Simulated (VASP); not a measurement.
# YSn3 (Pm-3m) in VASP: single point with PBEsol

Aim: the single point of YSn3 with PBEsol.

All numbers are computed with VASP 6.6.1; they aren't measurements. Logs are shortened: lines on timing, memory, paths and dates and some standing lists are left out, and cuts for length are marked.

## (1) The cell of the first run

It takes space group Pm-3m (No. 221, cubic). The conventional cell has a = 4.646 Å, b = 4.646 Å, c = 4.646 Å, α = 90.00°, β = 90.00°, γ = 90.00°. Y (site symmetry m-3m) has 12 Sn at 3.28 Å within 4.3 Å. Within 4.3 Å of Sn (site symmetry 4/mmm) lie 4 Y at 3.28 Å and 8 Sn at 3.28 Å.

## (2) Single point, PBEsol

File INCAR:

```
  PREC = Accurate
  ENCUT = 520
  EDIFF = 1E-6
  ISMEAR = -1
  SIGMA = 0.1
  LREAL = False
  LASPH = True
  NELM = 100
  ALGO = Normal
  ISIF = 2
  LWAVE = False
  LCHARG = False
  GGA = PS
  NBANDS = 34
```

File KPOINTS:

```
Automatic mesh
0
Gamma
  9 9 9
```

File POSCAR:

```
YSn3
1.0
    4.6456813163      0.0000000000      0.0000000000
    0.0000000000      4.6456813163      0.0000000000
    0.0000000000      0.0000000000      4.6456813163
Y Sn
1 3
Direct
    0.0000000000      0.0000000000      0.0000000000
    0.0000000000      0.5000000000      0.5000000000
    0.5000000000      0.0000000000      0.5000000000
    0.5000000000      0.5000000000      0.0000000000
```

Potentials or basis: VASP PAW PBE potentials, release 64 (Y_sv, Sn_d).

Command:

```console
cat potpaw_PBE.64/Y_sv/POTCAR potpaw_PBE.64/Sn_d/POTCAR > POTCAR
mpirun -np 1 vasp_std > vasp.out
```

OUTCAR:

```text
PREC = Accurate
   ENCUT = 520
   EDIFF = 1E-6
   ISMEAR = -1
   LREAL = False
   LASPH = True
   NELM = 100
   ISIF = 2
   GGA = PS

 ion  position               nearest neighbor table
   1  0.000  0.000  0.000-   2 3.28   3 3.28   4 3.28   2 3.28   3 3.28   2 3.28   4 3.28   2 3.28
                             3 3.28   4 3.28   3 3.28   4 3.28
   2  0.000  0.500  0.500-   1 3.28   3 3.28   4 3.28   1 3.28   4 3.28   1 3.28   3 3.28   1 3.28
                             3 3.28   4 3.28   4 3.28   3 3.28
   3  0.500  0.000  0.500-   1 3.28   2 3.28   4 3.28   1 3.28   4 3.28   2 3.28   4 3.28   4 3.28
                             1 3.28   2 3.28   1 3.28   2 3.28
   4  0.500  0.500  0.000-   1 3.28   2 3.28   3 3.28   2 3.28   3 3.28   1 3.28   3 3.28   3 3.28
                             1 3.28   2 3.28   2 3.28   1 3.28

  LATTYP: Found a simple cubic cell.
 ALAT       =     4.6456813163

  Lattice vectors:

 A1 = (   4.6456813163,   0.0000000000,   0.0000000000)
 A2 = (   0.0000000000,   4.6456813163,   0.0000000000)
 A3 = (   0.0000000000,   0.0000000000,   4.6456813163)

Analysis of symmetry for initial positions (statically):
=====================================================================
 Subroutine PRICEL returns:
 Original cell was already a primitive cell.

 Routine SETGRP: Setting up the symmetry group for a
 simple cubic supercell.

 Subroutine GETGRP returns: Found 48 space group operations
 (whereof 48 operations were pure point group operations)
 out of a pool of 48 trial point group operations.

The static configuration has the point symmetry O_h .

Analysis of symmetry for dynamics (positions and initial velocities):
=====================================================================
 Subroutine PRICEL returns:
 Original cell was already a primitive cell.

 Routine SETGRP: Setting up the symmetry group for a
 simple cubic supercell.

 Subroutine GETGRP returns: Found 48 space group operations
 (whereof 48 operations were pure point group operations)
 out of a pool of 48 trial point group operations.

The dynamic configuration has the point symmetry O_h .

 Subroutine INISYM returns: Found 48 space group operations
 (whereof 48 operations are pure point group operations),
 and found     1 'primitive' translations

----------------------------------------------------------------------------------------

                                     Primitive cell

  volume of cell :     100.2647

  direct lattice vectors                    reciprocal lattice vectors
     4.645681316  0.000000000  0.000000000     0.215253680  0.000000000  0.000000000
     0.000000000  4.645681316  0.000000000     0.000000000  0.215253680  0.000000000
     0.000000000  0.000000000  4.645681316     0.000000000  0.000000000  0.215253680

  length of vectors
     4.645681316  4.645681316  4.645681316     0.215253680  0.215253680  0.215253680

  position of ions in fractional coordinates (direct lattice)
     0.000000000  0.000000000  0.000000000
     0.000000000  0.500000000  0.500000000
     0.500000000  0.000000000  0.500000000
     0.500000000  0.500000000  0.000000000

  ion indices of the primitive-cell ions
   primitive index   ion index
                 1           1
                 2           2
                 3           3
                 4           4

----------------------------------------------------------------------------------------

 KPOINTS: Automatic mesh

Automatic generation of k-mesh.
 Grid dimensions read from file:
 generate k-points for:    9    9    9

 Generating k-lattice:

  Cartesian coordinates                     Fractional coordinates (reciprocal lattice)
     0.023917076  0.000000000  0.000000000     0.111111111  0.000000000  0.000000000
     0.000000000  0.023917076  0.000000000     0.000000000  0.111111111  0.000000000
     0.000000000  0.000000000  0.023917076     0.000000000  0.000000000  0.111111111

  Length of vectors
     0.023917076  0.023917076  0.023917076

  Shift w.r.t. Gamma in fractional coordinates (k-lattice)
     0.000000000  0.000000000  0.000000000

 Subroutine IBZKPT returns following result:
 ===========================================

 Found     35 irreducible k-points:

 Following reciprocal coordinates:
            Coordinates               Weight
  0.000000  0.000000  0.000000      1.000000
  0.111111  0.000000  0.000000      6.000000
  0.222222  0.000000  0.000000      6.000000
  0.333333  0.000000  0.000000      6.000000
  0.444444  0.000000  0.000000      6.000000
  0.111111  0.111111  0.000000     12.000000
[... 16 lines left out ...]
  0.333333  0.333333  0.111111     24.000000
  0.444444  0.333333  0.111111     48.000000
 [... further k-points ...]
   k-points           NKPTS =     35   k-points in BZ     NKDIM =     35   number of bands    NBANDS=     34
   number of dos      NEDOS =    301   number of ions     NIONS =      4
   total plane-waves  NPLWV =  46656
   dimension x,y,z NGX =    36 NGY =   36 NGZ =   36
   dimension x,y,z NGXF=    72 NGYF=   72 NGZF=   72
   ions per type =               1   3
   NGX,Y,Z   is equivalent  to a cutoff of  12.88, 12.88, 12.88 a.u.
   NGXF,Y,Z  is equivalent  to a cutoff of  25.77, 25.77, 25.77 a.u.
 SYSTEM =  unknown system
   PREC   = accura    normal or accurate (medium, high low for compatibility)
   ISTART =      0    job   : 0-new  1-cont  2-samecut
   ICHARG =      2    charge: 1-file 2-atom 10-const
   ISPIN  =      1    spin polarized calculation?
   LNONCOLLINEAR =      F non collinear calculations
   LSORBIT =      F    spin-orbit coupling
   LASPH  =      T    aspherical Exc in radial PAW
   ENCUT  =  520.0 eV  38.22 Ry    6.18 a.u.   8.64  8.64  8.64*2*pi/ulx,y,z
   NELM   =    100;   NELMIN=  2; NELMDL= -5     # of ELM steps
   EDIFF  = 0.1E-05   stopping-criterion for ELM
   LREAL  =      F    real-space projection
   EDIFFG = 0.1E-04   stopping-criterion for IOM
   NSW    =      0    number of steps for IOM
   IBRION =     -1    ionic relax: 0-MD 1-quasi-New 2-CG
   NFREE  =      0    steps in history (QN), initial steepest desc. (CG)
   ISIF   =      2    stress and relaxation
   ISYM   =      2    0-nonsym 1-usesym 2-fastsym
   POTIM  = 0.5000    time-step for ionic-motion
   TEBEG  =    0.0;   TEEND  =   0.0 temperature during run
   PSTRESS=    0.0 pullay stress
   NELECT =      53.0000    total number of electrons
   NUPDOWN=      -1.0000    fix difference up-down
   EMIN   =  10.00;   EMAX   =-10.00  energy-range for DOS
   EFERMI =   0.00;   METHOD = LEGACY
   ISMEAR =    -1;   SIGMA  =   0.10  broadening in eV -4-tet -1-fermi 0-gaus
   EFERMI_NEDOS =   21; number of points for ismear=-14 and -15
   IALGO  =     38    algorithm
   IMIX   =      4    mixing-type and parameters
     AMIX     =   0.40;   BMIX     =  1.00
     AMIX_MAG =   1.60;   BMIX_MAG =  1.00
  volume/ion in A,a.u.               =      25.07       169.15
  Fermi-wavevector in a.u.,A,eV,Ry     =   1.323683  2.501398 23.839272  1.752137
  Thomas-Fermi vector in A             =   2.453273
   LORBIT       =      0    0 simple, 1 ext, 2 COOP (PROOUT), +10 PAW based schemes
   GGA     = PS    functional components
   LHFCALC =     F    Hartree Fock is set to
   AEXX    =    0.0000 exact exchange contribution
   IVDW    =     0    specifies the selected vdW correction
   LEPSILON=     F    determine dielectric tensor
   LRPA    =     F    only Hartree local field effects (RPA)
 non-spin polarized calculation
  energy-cutoff  :      520.00
  volume of cell :      100.26
 maximum number of plane-waves:      2721
 NGX is ok and might be reduce to    36
   NGX = 17   NGY = 17   NGZ = 17

 number of electron      52.9999965 magnetization

 Free energy of the ion-electron system (eV)
  ---------------------------------------------------
  ext. energy  EPLUGINS =         0.00000000
  ---------------------------------------------------
  free energy    TOTEN  =       -21.63490333 eV

  energy without entropy =      -21.56778313  energy(sigma->0) =      -21.60134323

 E-fermi :   8.1287     XC(G=0): -10.8264

 val. band max:        8.1244915252   @ k =   0.4444   0.2222   0.1111
 cond. band min:       8.1692299639   @ k =   0.4444   0.4444   0.0000
 fundamental gap:      0.0447384387
 Fermi energy:         8.1287068608

 k-point     1 :       0.0000    0.0000    0.0000
  band No.  band energies     occupation
      1     -35.0330      2.00000
      2     -15.0744      2.00000
      3     -15.0744      2.00000
      4     -15.0744      2.00000
      5     -13.4617      2.00000
      6     -13.4617      2.00000
[... 26 lines left out ...]
     33      10.0730      0.00000
     34      10.0730      0.00000

 k-point     2 :       0.1111    0.0000    0.0000
  band No.  band energies     occupation
      1     -35.0329      2.00000
      2     -15.0804      2.00000
      3     -15.0766      2.00000
      4     -15.0766      2.00000
      5     -13.4605      2.00000
      6     -13.4530      2.00000
[... 26 lines left out ...]
     33      10.6628      0.00000
     34      11.4020      0.00000

 k-point     3 :       0.2222    0.0000    0.0000
  band No.  band energies     occupation
      1     -35.0326      2.00000
      2     -15.0955      2.00000
      3     -15.0823      2.00000
      4     -15.0823      2.00000
      5     -13.4573      2.00000
      6     -13.4344      2.00000
[... 26 lines left out ...]
     33      11.4018      0.00000
     34      11.5606      0.00000
[... 704 lines left out ...]
 k-point    23 :       0.3333    0.3333    0.1111
  band No.  band energies     occupation
      1     -35.0317      2.00000
      2     -15.1158      2.00000
      3     -15.1023      2.00000
      4     -15.0994      2.00000
      5     -13.4101      2.00000
      6     -13.3891      2.00000
[... 26 lines left out ...]
     33      12.3134      0.00000
     34      12.6616      0.00000

 k-point    24 :       0.4444    0.3333    0.1111
  band No.  band energies     occupation
      1     -35.0316      2.00000
      2     -15.1145      2.00000
      3     -15.1083      2.00000
      4     -15.1014      2.00000
      5     -13.3976      2.00000
      6     -13.3798      2.00000
[... 26 lines left out ...]
     33      11.8405      0.00000
     34      12.6007      0.00000

 [... further k-points ...]
[... 5 lines left out ...]
  --------------------------------------------------------------------------------------
  -------------------------------------------------------------------------------------
  Total       -0.0425466     -0.0425466     -0.0425466     -0.0000000     -0.0000000      0.0000000
  in kB       -0.6798715     -0.6798715     -0.6798715     -0.0000000     -0.0000000      0.0000000
  external PRESSURE =      -0.6798715 kB  Pullay stress =       0.0000000 kB

 VOLUME and BASIS-vectors are now :
 -----------------------------------------------------------------------------
  energy-cutoff  :      520.00
  volume of cell :      100.26
      direct lattice vectors                 reciprocal lattice vectors
     4.645681316  0.000000000  0.000000000     0.215253680  0.000000000  0.000000000
     0.000000000  4.645681316  0.000000000     0.000000000  0.215253680  0.000000000
     0.000000000  0.000000000  4.645681316     0.000000000  0.000000000  0.215253680

 POSITION                                       TOTAL-FORCE (eV/Angst)
 -----------------------------------------------------------------------------------
      0.00000      0.00000      0.00000         0.000000      0.000000      0.000000
      0.00000      2.32284      2.32284         0.000000      0.000000      0.000000
      2.32284      0.00000      2.32284         0.000000      0.000000      0.000000
      2.32284      2.32284      0.00000         0.000000      0.000000      0.000000
 -----------------------------------------------------------------------------------
    total drift:                                0.000000      0.000000      0.000000

  FREE ENERGIE OF THE ION-ELECTRON SYSTEM (eV)
  ---------------------------------------------------
  free  energy   TOTEN  =       -21.6349033300 eV

  energy  without entropy=      -21.5677831250  energy(sigma->0) =      -21.60134323
```

It took 3.9 min on 1 thread of AMD EPYC 7R13, shared host; peak memory 0.25 GiB.

What came out:

| Property | Result |
| --- | --- |
| Free energy | -21.6349 eV |
| Pressure | -0.1 GPa |
| Band gap on the k mesh | zero (an odd number of electrons rules out a gap without spin polarisation) |

Caveat: the PAW data sets were made with another functional, which shifts forces and pressure a little; spin-orbit coupling is left out, which moves the levels of the heavy elements.
